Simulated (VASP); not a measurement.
# InRh (Pm-3m) in VASP: single point with PBEsol

Aim: the single point of InRh with PBEsol.

Everything below comes from runs of VASP 6.6.1. Logs are shortened: lines on timing, memory, paths and dates and some standing lists are left out, and cuts for length are marked.

## Step 1: The cell of the first run

The structure is cubic, space group Pm-3m (No. 221). Conventional cell: a = 3.196 Å, b = 3.196 Å, c = 3.196 Å, α = 90.00°, β = 90.00°, γ = 90.00°. Within 3.6 Å of In (site symmetry m-3m) lie 8 Rh at 2.77 Å and 6 In at 3.20 Å. Within 3.6 Å of Rh (site symmetry m-3m) lie 8 In at 2.77 Å and 6 Rh at 3.20 Å.

## Step 2: Single point, PBEsol

File INCAR:

```
PREC = Accurate ; ENCUT = 500
EDIFF = 1E-6 ; ISMEAR = 1
SIGMA = 0.05 ; LREAL = False
LASPH = True ; NELM = 120
ALGO = Normal ; ISIF = 2
LWAVE = False ; LCHARG = False
GGA = PS ; NBANDS = 21
GGA_COMPAT = False
```

File KPOINTS:

```
Automatic mesh
0
Gamma
  7 7 7
```

File POSCAR:

```
InRh
1.0
    3.1960000000      0.0000000000      0.0000000000
    0.0000000000      3.1960000000      0.0000000000
    0.0000000000      0.0000000000      3.1960000000
In Rh
1 1
Direct
    0.5000000000      0.5000000000      0.5000000000
    0.0000000000      0.0000000000      0.0000000000
```

Potentials or basis: VASP PAW PBE potentials, release 64 (In_d, Rh_pv).

Command:

```console
cat potpaw_PBE.64/In_d/POTCAR potpaw_PBE.64/Rh_pv/POTCAR > POTCAR
mpirun -np 1 vasp_std > vasp.out
```

OUTCAR:

```text
PREC = Accurate
   ENCUT = 500
   EDIFF = 1E-6
   ISMEAR = 1
   LREAL = False
   LASPH = True
   NELM = 120
   ISIF = 2
   GGA = PS

 ion  position               nearest neighbor table
   1  0.500  0.500  0.500-   2 2.77   2 2.77   2 2.77   2 2.77   2 2.77   2 2.77   2 2.77   2 2.77

   2  0.000  0.000  0.000-   1 2.77   1 2.77   1 2.77   1 2.77   1 2.77   1 2.77   1 2.77   1 2.77

  LATTYP: Found a simple cubic cell.
 ALAT       =     3.1960000000

  Lattice vectors:

 A1 = (   3.1960000000,   0.0000000000,   0.0000000000)
 A2 = (   0.0000000000,   3.1960000000,   0.0000000000)
 A3 = (   0.0000000000,   0.0000000000,   3.1960000000)

Analysis of symmetry for initial positions (statically):
=====================================================================
 Subroutine PRICEL returns:
 Original cell was already a primitive cell.

 Routine SETGRP: Setting up the symmetry group for a
 simple cubic supercell.

 Subroutine GETGRP returns: Found 48 space group operations
 (whereof 48 operations were pure point group operations)
 out of a pool of 48 trial point group operations.

The static configuration has the point symmetry O_h .

Analysis of symmetry for dynamics (positions and initial velocities):
=====================================================================
 Subroutine PRICEL returns:
 Original cell was already a primitive cell.

 Routine SETGRP: Setting up the symmetry group for a
 simple cubic supercell.

 Subroutine GETGRP returns: Found 48 space group operations
 (whereof 48 operations were pure point group operations)
 out of a pool of 48 trial point group operations.

The dynamic configuration has the point symmetry O_h .

 Subroutine INISYM returns: Found 48 space group operations
 (whereof 48 operations are pure point group operations),
 and found     1 'primitive' translations

----------------------------------------------------------------------------------------

                                     Primitive cell

  volume of cell :      32.6453

  direct lattice vectors                    reciprocal lattice vectors
     3.196000000  0.000000000  0.000000000     0.312891114  0.000000000  0.000000000
     0.000000000  3.196000000  0.000000000     0.000000000  0.312891114  0.000000000
     0.000000000  0.000000000  3.196000000     0.000000000  0.000000000  0.312891114

  length of vectors
     3.196000000  3.196000000  3.196000000     0.312891114  0.312891114  0.312891114

[... 72 lines left out ...]
   LASPH  =      T    aspherical Exc in radial PAW
   ENCUT  =  500.0 eV  36.75 Ry    6.06 a.u.   5.83  5.83  5.83*2*pi/ulx,y,z
   NELM   =    120;   NELMIN=  2; NELMDL= -5     # of ELM steps
   EDIFF  = 0.1E-05   stopping-criterion for ELM
   LREAL  =      F    real-space projection
   EDIFFG = 0.1E-04   stopping-criterion for IOM
   NSW    =      0    number of steps for IOM
   IBRION =     -1    ionic relax: 0-MD 1-quasi-New 2-CG
   NFREE  =      0    steps in history (QN), initial steepest desc. (CG)
   ISIF   =      2    stress and relaxation
   ISYM   =      2    0-nonsym 1-usesym 2-fastsym
   POTIM  = 0.5000    time-step for ionic-motion
   TEBEG  =    0.0;   TEEND  =   0.0 temperature during run
   PSTRESS=    0.0 pullay stress
   NELECT =      28.0000    total number of electrons
   NUPDOWN=      -1.0000    fix difference up-down
   EMIN   =  10.00;   EMAX   =-10.00  energy-range for DOS
   EFERMI =   0.00;   METHOD = LEGACY
   ISMEAR =     1;   SIGMA  =   0.05  broadening in eV -4-tet -1-fermi 0-gaus
   EFERMI_NEDOS =   21; number of points for ismear=-14 and -15
   IALGO  =     38    algorithm
   IMIX   =      4    mixing-type and parameters
     AMIX     =   0.40;   BMIX     =  1.00
     AMIX_MAG =   1.60;   BMIX_MAG =  1.00
  volume/ion in A,a.u.               =      16.32       110.15
  Fermi-wavevector in a.u.,A,eV,Ry     =   1.555443  2.939361 32.917971  2.419403
  Thomas-Fermi vector in A             =   2.659383
   LORBIT       =      0    0 simple, 1 ext, 2 COOP (PROOUT), +10 PAW based schemes
   GGA     = PS    functional components
   LHFCALC =     F    Hartree Fock is set to
   AEXX    =    0.0000 exact exchange contribution
   IVDW    =     0    specifies the selected vdW correction
   LEPSILON=     F    determine dielectric tensor
   LRPA    =     F    only Hartree local field effects (RPA)
 non-spin polarized calculation
 Methfessel and Paxton  Order N= 1 SIGMA  =   0.05
  energy-cutoff  :      500.00
  volume of cell :       32.65
 maximum number of plane-waves:       846
 NGX is ok and might be reduce to    24
   NGX = 11   NGY = 11   NGZ = 11

 number of electron      28.0000003 magnetization

 Free energy of the ion-electron system (eV)
  ---------------------------------------------------
  ext. energy  EPLUGINS =         0.00000000
  ---------------------------------------------------
  free energy    TOTEN  =       -11.97544910 eV

  energy without entropy =      -11.97399503  energy(sigma->0) =      -11.97496441

 E-fermi :  11.5517     XC(G=0): -12.9644

 val. band max:       11.5136987321   @ k =   0.4286   0.0000   0.0000
 cond. band min:      11.5567600023   @ k =   0.4286   0.1429   0.0000
 fundamental gap:      0.0430612702
 Fermi energy:        11.5516544713

 k-point     1 :       0.0000    0.0000    0.0000
  band No.  band energies     occupation
      1     -34.6203      2.00000
      2     -34.6203      2.00000
      3     -34.6203      2.00000
      4      -3.4817      2.00000
      5      -3.4817      2.00000
      6      -2.9724      2.00000
[... 469 lines left out ...]
     20      17.9606      0.00000
     21      20.2020      0.00000

------------------------ aborting loop because EDIFF is reached ----------------------------------------

  FORCE on cell =-STRESS in cart. coord.  units (eV):
  Direction    XX          YY          ZZ          XY          YZ          ZX
  --------------------------------------------------------------------------------------
  -------------------------------------------------------------------------------------
  Total       -0.1878624     -0.1878624     -0.1878624      0.0000000     -0.0000000      0.0000000
  in kB       -9.2199846     -9.2199846     -9.2199846      0.0000000     -0.0000000      0.0000000
  external PRESSURE =      -9.2199846 kB  Pullay stress =       0.0000000 kB

 VOLUME and BASIS-vectors are now :
 -----------------------------------------------------------------------------
  energy-cutoff  :      500.00
  volume of cell :       32.65
      direct lattice vectors                 reciprocal lattice vectors
     3.196000000  0.000000000  0.000000000     0.312891114  0.000000000  0.000000000
     0.000000000  3.196000000  0.000000000     0.000000000  0.312891114  0.000000000
     0.000000000  0.000000000  3.196000000     0.000000000  0.000000000  0.312891114

 POSITION                                       TOTAL-FORCE (eV/Angst)
 -----------------------------------------------------------------------------------
      1.59800      1.59800      1.59800         0.000000      0.000000      0.000000
      0.00000      0.00000      0.00000         0.000000      0.000000      0.000000
 -----------------------------------------------------------------------------------
    total drift:                                0.000000      0.000000     -0.000000

  FREE ENERGIE OF THE ION-ELECTRON SYSTEM (eV)
  ---------------------------------------------------
  free  energy   TOTEN  =       -11.9754490979 eV

  energy  without entropy=      -11.9739950340  energy(sigma->0) =      -11.97496441
```

stdout:

```text
POSCAR found type information on POSCAR InRh
 POSCAR found :  2 types and       2 ions
 scaLAPACK will be used
 -----------------------------------------------------------------------------
|                                                                             |
|                                                                             |
|     You enforced a specific xc type in the INCAR file but a different       |
|     I HOPE YOU KNOW WHAT YOU ARE DOING!                                     |
|                                                                             |
 -----------------------------------------------------------------------------

 LDA part: xc-table for (Slater+PW92), standard interpolation
 POSCAR, INCAR and KPOINTS ok, starting setup
 FFT: planning ... GRIDC
 FFT: planning ... GRID_SOFT
 FFT: planning ... GRID
 WAVECAR not read
 entering main loop
```

It took 17 s on 1 thread of Intel Xeon 8259CL, shared host; peak memory 0.14 GiB.

What came out:

| Quantity | Value |
| --- | --- |
| Free energy | -11.9754 eV |
| Pressure | -0.9 GPa |
| Band gap on the k mesh | zero (bands 14 and 15 overlap by 1.04 eV) |

Levels at points of the mesh, in eV from the Fermi level:
| k point | band 11 | band 12 | band 13 | band 14 | band 15 | band 16 | band 17 | band 18 |
| --- | --- | --- | --- | --- | --- | --- | --- | --- |
| (0.00, 0.00, 0.00) | -3.50 | -1.33 | -1.33 | -1.33 | 4.44 | 4.44 | 4.44 | 10.84 |

Caveat: the PAW data sets were made with another functional, which shifts forces and pressure a little; spin-orbit coupling is left out, which moves the levels of the heavy elements.

The gap in the log of VASP goes by the Fermi energy; the results here count the filled bands.